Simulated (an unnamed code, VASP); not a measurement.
# MnB: VASP beside the unnamed code, part 2 of 2

Aim: how closely do two programs agree when they are given the same cell, functional and k mesh? The cell is taken from a series of runs on this material, whose earlier steps may have relaxed, scaled, displaced or heated it; both programs get it as it stands.

VASP 6.6.1 and the unnamed code.

So far: The starting structure; the unnamed code: single point, PBE.

## Step 3: VASP: single point, PBE

Level of this step: PBE, spin-polarised from a ferromagnetic start; plane waves and PAW (Mn_pv, B) (VASP).

The same cell, functional, mesh and smearing now go to VASP, with its own data sets.

Lines of VASP's logs that name or quote its potential files are left out.

INCAR reads:

```
SYSTEM = MnB
PREC = Accurate
ENCUT = 420
EDIFF = 1E-06
NELM = 200
ISMEAR = -1
SIGMA = 0.08
LREAL = .FALSE.
ALGO = Normal
GGA = PE
NBANDS = 96
ISPIN = 2
MAGMOM = 1.77 1.77 1.77 1.77 1.77 1.77 1.77 1.77 -0.06 -0.06 -0.06 -0.06 -0.06 -0.06 -0.06 -0.06
LASPH = .TRUE.
LMAXMIX = 4
LORBIT = 11
LWAVE = .FALSE.
LCHARG = .FALSE.
ISIF = 2
GGA_COMPAT = .FALSE.
KPAR = 4
```

POSCAR reads:

```
MnB
1.0
    0.0000000000     -2.9789906688     -4.1070158500
    0.0000000000      2.9789906688     -4.1070158500
    5.4403805045      0.0000000000      0.0000000000
Mn B
8 8
Direct
    0.3145850000      0.5645850000      0.1758800000
    0.8145850000      0.0645850000      0.1758800000
    0.8145850000      0.5645850000      0.3241200000
    0.3145850000      0.0645850000      0.3241200000
    0.1854150000      0.4354150000      0.6758800000
    0.6854150000      0.9354150000      0.6758800000
    0.6854150000      0.4354150000      0.8241200000
    0.1854150000      0.9354150000      0.8241200000
    0.0686000000      0.3186000000      0.0341000000
    0.5686000000      0.8186000000      0.0341000000
    0.0686000000      0.8186000000      0.4659000000
    0.5686000000      0.3186000000      0.4659000000
    0.9314000000      0.1814000000      0.5341000000
    0.4314000000      0.6814000000      0.5341000000
    0.9314000000      0.6814000000      0.9659000000
    0.4314000000      0.1814000000      0.9659000000
```

KPOINTS reads:

```
Automatic mesh
0
Gamma
8 8 6
0 0 0
```

The projector-augmented-wave data sets are Mn_pv and B (PBE family, release 64).

Run with:

```
mpirun -np 4 vasp_std
```

Numbers of over 12 decimals in the logs are rounded to 6 here.

What it wrote:

```text
[banner, memory and clock lines left out]
running    4 mpi-ranks, on    1 nodes
 distrk:  each k-point on    1 cores,    4 groups
 distr:  one band on    1 cores,    1 groups

 POSCAR found type information on POSCAR MnB
 POSCAR found :  2 types and      16 ions
 LDA part: xc-table for (Slater+PW92), standard interpolation
 POSCAR, INCAR and KPOINTS ok, starting setup
 FFT: planning ... GRIDC
 FFT: planning ... GRID_SOFT
 FFT: planning ... GRID
 WAVECAR not read
 entering main loop
       N       E                     dE             d eps       ncg     rms          rms(c)
DAV:   1     0.157009238466E+04    0.15701E+04   -0.56242E+04 32568   0.150E+03
DAV:   2    -0.375187657568E+01   -0.15738E+04   -0.14556E+04 32256   0.478E+02
DAV:   3    -0.159732826744E+03   -0.15598E+03   -0.14563E+03 33560   0.163E+02
DAV:   4    -0.165562926857E+03   -0.58301E+01   -0.57286E+01 36768   0.306E+01
DAV:   5    -0.165650506681E+03   -0.87580E-01   -0.87395E-01 36032   0.394E+00    0.616E+01
DAV:   6    -0.149905350313E+03    0.15745E+02   -0.22857E+02 36648   0.954E+01    0.434E+01
DAV:   7    -0.133491129527E+03    0.16414E+02   -0.80965E+01 35024   0.569E+01    0.130E+01
DAV:   8    -0.133706287464E+03   -0.21516E+00   -0.46846E+00 35152   0.632E+00    0.598E+00
DAV:   9    -0.133668376653E+03    0.37911E-01   -0.30953E-01 38752   0.313E+00    0.235E+00
DAV:  10    -0.133694456825E+03   -0.26080E-01   -0.96114E-02 35344   0.148E+00    0.104E+00
DAV:  11    -0.133694138798E+03    0.31803E-03   -0.12044E-02 35368   0.556E-01    0.619E-01
DAV:  12    -0.133694457573E+03   -0.31878E-03   -0.24177E-03 36640   0.231E-01    0.158E-01
DAV:  13    -0.133694469573E+03   -0.12001E-04   -0.27649E-04 35592   0.604E-02    0.579E-02
DAV:  14    -0.133694455245E+03    0.14328E-04   -0.26763E-05 35240   0.188E-02    0.299E-02
DAV:  15    -0.133694447706E+03    0.75388E-05   -0.49334E-06 30776   0.123E-02    0.123E-02
DAV:  16    -0.133694446369E+03    0.13374E-05   -0.12472E-06 21936   0.684E-03    0.375E-03
DAV:  17    -0.133694446121E+03    0.24799E-06   -0.42283E-07 18216   0.258E-03
   1 F= -.13369445E+03 E0= -.13360522E+03  d E =-.178462E+00  mag=    14.4694
```

Parts of OUTCAR (step 3):

```text
ion  position               nearest neighbor table
   1  0.315  0.565  0.176-   9 2.16  11 2.17  12 2.17  14 2.17  15 2.17  16 2.17  10 2.22   8 2.62
                             7 2.62   4 2.66   3 2.66   4 2.66   3 2.66   5 2.92   5 2.92   2 2.98
   2  0.815  0.065  0.176-  10 2.16  11 2.17  12 2.17  13 2.17  15 2.17  16 2.17   9 2.22   8 2.62
                             7 2.62   4 2.66   3 2.66   3 2.66   4 2.66   6 2.92   6 2.92   1 2.98
   3  0.815  0.565  0.324-  12 2.16  10 2.17   9 2.17  15 2.17  14 2.17  13 2.17  11 2.22   6 2.62
                             5 2.62   2 2.66   1 2.66   2 2.66   1 2.66   7 2.92   7 2.92   4 2.98
   4  0.315  0.065  0.324-  11 2.16  10 2.17   9 2.17  16 2.17  14 2.17  13 2.17  12 2.22   6 2.62
                             5 2.62   2 2.66   1 2.66   1 2.66   2 2.66   8 2.92   8 2.92   3 2.98
   5  0.185  0.435  0.676-  14 2.16  15 2.17  16 2.17   9 2.17  12 2.17  11 2.17  13 2.22   4 2.62
                             3 2.62   8 2.66   7 2.66   8 2.66   7 2.66   1 2.92   1 2.92   6 2.98
   6  0.685  0.935  0.676-  13 2.16  15 2.17  16 2.17  10 2.17  12 2.17  11 2.17  14 2.22   4 2.62
                             3 2.62   8 2.66   7 2.66   7 2.66   8 2.66   2 2.92   2 2.92   5 2.98
   7  0.685  0.435  0.824-  15 2.16  14 2.17  13 2.17  12 2.17   9 2.17  10 2.17  16 2.22   2 2.62
                             1 2.62   6 2.66   5 2.66   6 2.66   5 2.66   3 2.92   3 2.92   8 2.98
   8  0.185  0.935  0.824-  16 2.16  14 2.17  13 2.17  11 2.17   9 2.17  10 2.17  15 2.22   2 2.62
                             1 2.62   6 2.66   5 2.66   5 2.66   6 2.66   4 2.92   4 2.92   7 2.98
   9  0.069  0.319  0.034-  15 1.79  16 1.79   1 2.16   3 2.17   4 2.17   5 2.17   7 2.17   8 2.17
                             2 2.22
  10  0.569  0.819  0.034-  15 1.79  16 1.79   2 2.16   3 2.17   4 2.17   6 2.17   7 2.17   8 2.17
                             1 2.22
  11  0.069  0.819  0.466-  13 1.79  14 1.79   4 2.16   2 2.17   1 2.17   8 2.17   6 2.17   5 2.17
                             3 2.22
  12  0.569  0.319  0.466-  13 1.79  14 1.79   3 2.16   2 2.17   1 2.17   7 2.17   6 2.17   5 2.17
                             4 2.22
  13  0.931  0.181  0.534-  11 1.79  12 1.79   6 2.16   7 2.17   8 2.17   2 2.17   4 2.17   3 2.17
                             5 2.22
  14  0.431  0.681  0.534-  11 1.79  12 1.79   5 2.16   7 2.17   8 2.17   1 2.17   4 2.17   3 2.17
                             6 2.22
  15  0.931  0.681  0.966-   9 1.79  10 1.79   7 2.16   6 2.17   5 2.17   3 2.17   1 2.17   2 2.17
                             8 2.22
  16  0.431  0.181  0.966-   9 1.79  10 1.79   8 2.16   6 2.17   5 2.17   4 2.17   1 2.17   2 2.17
                             7 2.22

  LATTYP: Found a base centered orthorhombic cell.
 ALAT       =     5.9579813376
 B/A-ratio  =     1.3786601929
 C/A-ratio  =     0.9131247979

 Subroutine GETGRP returns: Found  8 space group operations
 (whereof  2 operations were pure point group operations)

The static configuration has the point symmetry S_2 .
 The point group associated with its full space group is D_2h.

 Found     84 irreducible k-points:

   k-points           NKPTS =     84   k-points in BZ     NKDIM =     84   number of bands    NBANDS=     96

   dimension x,y,z NGX =    36 NGY =   36 NGZ =   36
   dimension x,y,z NGXF=    72 NGYF=   72 NGZF=   72

   ENCUT  =  420.0 eV  30.87 Ry    5.56 a.u.   8.48  8.48  9.09*2*pi/ulx,y,z

   NELECT =     128.0000    total number of electrons

 k-points in reciprocal lattice and weights: Automatic mesh
   0.00000000  0.00000000  0.00000000       0.003
   0.12500000  0.00000000  0.00000000       0.010
   0.25000000  0.00000000  0.00000000       0.010
   0.37500000  0.00000000  0.00000000       0.010
   0.50000000  0.00000000  0.00000000       0.005
   0.12500000  0.12500000  0.00000000       0.005
   0.25000000  0.12500000  0.00000000       0.010
   0.37500000  0.12500000  0.00000000       0.010
   0.50000000  0.12500000  0.00000000       0.010
[...]
11 -22.5778      12 -22.5778      13 -22.5778      14 -22.5778      15 -22.5778
      16 -22.5778

 E-fermi :  10.0191

 spin component 1
 k-point     1 :       0.0000    0.0000    0.0000
  band No.  band energies     occupation
    ...
     67       9.4909      0.99864
     68       9.4909      0.99864
     69       9.5447      0.99735
     70       9.5732      0.99622
     71       9.5732      0.99622
     72      10.2446      0.05635
     73      10.2790      0.03737
     74      10.3151      0.02413
     75      11.0042      0.00000
     76      11.0042      0.00000
    ...

 k-point     2 :       0.1250    0.0000    0.0000
  band No.  band energies     occupation
    ...
     67       9.3957      0.99959
     68       9.4363      0.99932
     69       9.5495      0.99718
     70       9.6902      0.98387
     71       9.7052      0.98062
     72      10.0770      0.32666
     73      10.2903      0.03260
     74      10.5934      0.00076
     75      10.9410      0.00001
     76      10.9630      0.00001
    ...

 k-point     3 :       0.2500    0.0000    0.0000
  band No.  band energies     occupation
    ...
     68       9.3781      0.99967
     69       9.5745      0.99616
     70       9.8115      0.93055
     71       9.8171      0.92585
     72       9.9698      0.64935
     73      10.2670      0.04315
     74      10.8483      0.00003
     75      10.9676      0.00001
     76      11.0363      0.00000
     77      11.8190      0.00000
    ...

 k-point     4 :       0.3750    0.0000    0.0000
  band No.  band energies     occupation
    ...
     68       9.6495      0.99024
     69       9.6498      0.99021
     70       9.7993      0.93974
     71       9.8263      0.91759
     72       9.8867      0.83954
     73      10.2737      0.03981
     74      10.6684      0.00030
     75      11.2633      0.00000
     76      11.5144      0.00000
     77      11.9863      0.00000
    ...

 k-point     5 :       0.5000    0.0000    0.0000
  band No.  band energies     occupation
    ...
     68       9.6775      0.98622
     69       9.7403      0.97024
     70       9.7403      0.97024
     71       9.8268      0.91715
     72       9.8268      0.91715
     73      10.4397      0.00518
     74      10.4397      0.00518
     75      11.6308      0.00000
     76      11.6308      0.00000
     77      11.8727      0.00000
    ...

 k-point     6 :       0.1250    0.1250    0.0000
  band No.  band energies     occupation
    ...
     68       9.4564      0.99912
     69       9.5506      0.99714
     70       9.6125      0.99383
     71       9.6125      0.99383
     72       9.8941      0.82669
     73      10.2981      0.02968
     74      10.6056      0.00065
     75      10.9066      0.00002
     76      10.9066      0.00002
     77      11.9672      0.00000
    ...

  Total       -0.5192547     -0.6047479     -0.4334197      0.0000000      0.0000000      0.0000000
  in kB       -6.2493693     -7.2783035     -5.2163230      0.0000000      0.0000000      0.0000000
  external PRESSURE =      -6.2479986 kB  Pullay stress =       0.0000000 kB

  energy-cutoff  :      420.00
  volume of cell :      133.12
      direct lattice vectors                 reciprocal lattice vectors
     0.000000000 -2.978990669 -4.107015850     0.000000000 -0.167842083 -0.121742895
     0.000000000  2.978990669 -4.107015850     0.000000000  0.167842083 -0.121742895
     5.440380505  0.000000000  0.000000000     0.183810673  0.000000000  0.000000000

 POSITION                                       TOTAL-FORCE (eV/Angst)
 -----------------------------------------------------------------------------------
      0.95685      0.74475     -3.61077        -0.035611      0.000000      0.088592
      0.95685     -2.23424     -3.61077        -0.035611      0.000000      0.088592
      1.76334     -0.74475     -5.66427         0.035611      0.000000      0.088592
      1.76334     -0.74475     -1.55726         0.035611      0.000000      0.088592
      3.67704      0.74475     -2.54976        -0.035611      0.000000     -0.088592
      3.67704      0.74475     -6.65677        -0.035611      0.000000     -0.088592
      4.48353     -0.74475     -4.60327         0.035611      0.000000     -0.088592
      4.48353      2.23424     -4.60327         0.035611      0.000000     -0.088592
      0.18552      0.74475     -1.59024        -0.011827      0.000000      0.131309
      0.18552      0.74475     -5.69725        -0.011827      0.000000      0.131309
      2.53467      2.23424     -3.64374         0.011827      0.000000      0.131309
      2.53467     -0.74475     -3.64374         0.011827      0.000000      0.131309
      2.90571     -2.23424     -4.57029        -0.011827      0.000000     -0.131309
      2.90571      0.74475     -4.57029        -0.011827      0.000000     -0.131309
      5.25486     -0.74475     -6.62380         0.011827      0.000000     -0.131309
      5.25486     -0.74475     -2.51678         0.011827      0.000000     -0.131309
 -----------------------------------------------------------------------------------
    total drift:                                0.000000      0.000000     -0.000000

  FREE ENERGIE OF THE ION-ELECTRON SYSTEM (eV)
  ---------------------------------------------------
  free  energy   TOTEN  =      -133.6944461210 eV

  energy  without entropy=     -133.5159840410  energy(sigma->0) =     -133.60521508

 total charge
# of ion       s       p       d       tot
------------------------------------------
    1        0.337   6.418   5.233  11.987
    2        0.337   6.418   5.233  11.987
    3        0.337   6.418   5.233  11.987
    4        0.337   6.418   5.233  11.987
    5        0.337   6.418   5.233  11.987
    6        0.337   6.418   5.233  11.987
    7        0.337   6.418   5.233  11.987
    8        0.337   6.418   5.233  11.987
    9        0.692   1.255   0.000   1.947
   10        0.692   1.255   0.000   1.947
   11        0.692   1.255   0.000   1.947
   12        0.692   1.255   0.000   1.947
   13        0.692   1.255   0.000   1.947
   14        0.692   1.255   0.000   1.947
   15        0.692   1.255   0.000   1.947
   16        0.692   1.255   0.000   1.947
--------------------------------------------------
tot          8.232  61.380  41.860 111.473

 magnetization (x)
# of ion       s       p       d       tot
------------------------------------------
    1        0.005   0.005   1.885   1.895
    2        0.005   0.005   1.885   1.895
    3        0.005   0.005   1.885   1.895
    4        0.005   0.005   1.885   1.895
    5        0.005   0.005   1.885   1.895
    6        0.005   0.005   1.885   1.895
    7        0.005   0.005   1.885   1.895
    8        0.005   0.005   1.885   1.895
    9       -0.019  -0.067   0.000  -0.087
   10       -0.019  -0.067   0.000  -0.087
   11       -0.019  -0.067   0.000  -0.087
   12       -0.019  -0.067   0.000  -0.087
   13       -0.019  -0.067   0.000  -0.087
   14       -0.019  -0.067   0.000  -0.087
   15       -0.019  -0.067   0.000  -0.087
   16       -0.019  -0.067   0.000  -0.087
--------------------------------------------------
tot         -0.114  -0.502  15.080  14.464

[... 6 further parts left out ...]
```

The magnetic state follows from one typed start and may not be the lowest.

## Step 4: Comparison

Known differences besides the potentials themselves: VASP starts from the moments at which the unnamed code ended; the data sets hold 144 valence electrons in the unnamed code (on PAW files that the input asks for by source) and 128 in VASP; the cutoff is 720 eV in the unnamed code and 420 eV in VASP; site moments are counted in spheres of each program's own size. Total energies have different zeros and are not compared.

Both answers:

```csv
quantity,unnamed code,VASP,difference
total moment (μB),14.42,14.47,-0.05
moment on Mn1 (μB),1.77,1.90,-0.12
moment on Mn2 (μB),1.77,1.90,-0.12
moment on Mn3 (μB),1.77,1.90,-0.12
moment on Mn4 (μB),1.77,1.90,-0.12
moment on Mn5 (μB),1.77,1.90,-0.12
moment on Mn6 (μB),1.77,1.90,-0.12
moment on Mn7 (μB),1.77,1.90,-0.12
moment on Mn8 (μB),1.77,1.90,-0.12
```

Forces on 10 of the 16 atoms, those with the largest forces and the largest differences (eV/Å; atoms numbered as in POSCAR):

```csv
atom,"unnamed code x, y, z","VASP x, y, z"
Mn5,"-0.029, 0.000, -0.091","-0.036, 0.000, -0.089"
Mn7,"0.029, 0.000, -0.091","0.036, 0.000, -0.089"
Mn8,"0.029, 0.000, -0.091","0.036, 0.000, -0.089"
B10,"-0.012, 0.000, 0.125","-0.012, 0.000, 0.131"
B11,"0.012, 0.000, 0.125","0.012, 0.000, 0.131"
B12,"0.012, 0.000, 0.125","0.012, 0.000, 0.131"
B13,"-0.012, 0.000, -0.125","-0.012, 0.000, -0.131"
B14,"-0.012, 0.000, -0.125","-0.012, 0.000, -0.131"
B15,"0.012, 0.000, -0.125","0.012, 0.000, -0.131"
B16,"0.012, 0.000, -0.125","0.012, 0.000, -0.131"
```

The forces differ by 4.0 meV/Å r.m.s., which is 6.0 % of the r.m.s. force of 0.066 eV/Å (both taken over all components).

## Step 5: What came out

* r.m.s. force difference (single point, PBE): 4.0 meV/Å

**Reading.** The r.m.s. force difference is 4.0 meV/Å (single point, PBE), within the 12 meV/Å picked in this series as the mark of a large difference. The data sets hold unlike numbers of valence electrons (144 in the unnamed code and 128 in VASP), so part of the differences may come from the potentials. How closely two codes agree says nothing of how well the functional describes the real material.

[Lines on the potential files, build, host, timing and source positions are cut from VASP's logs without a mark.]

[Logs are printed without paths, hosts, clocks, repeated set-up lines and the standing remarks that a program may print on its own settings, such as how far it seeks lower states.]

[Hosts, paths, dates, database ids (printed as entryN), source tags and the programs' standing remarks are cut or masked in the printed files.]

[VASP runs that did not converge can be left out without a line of their own.]
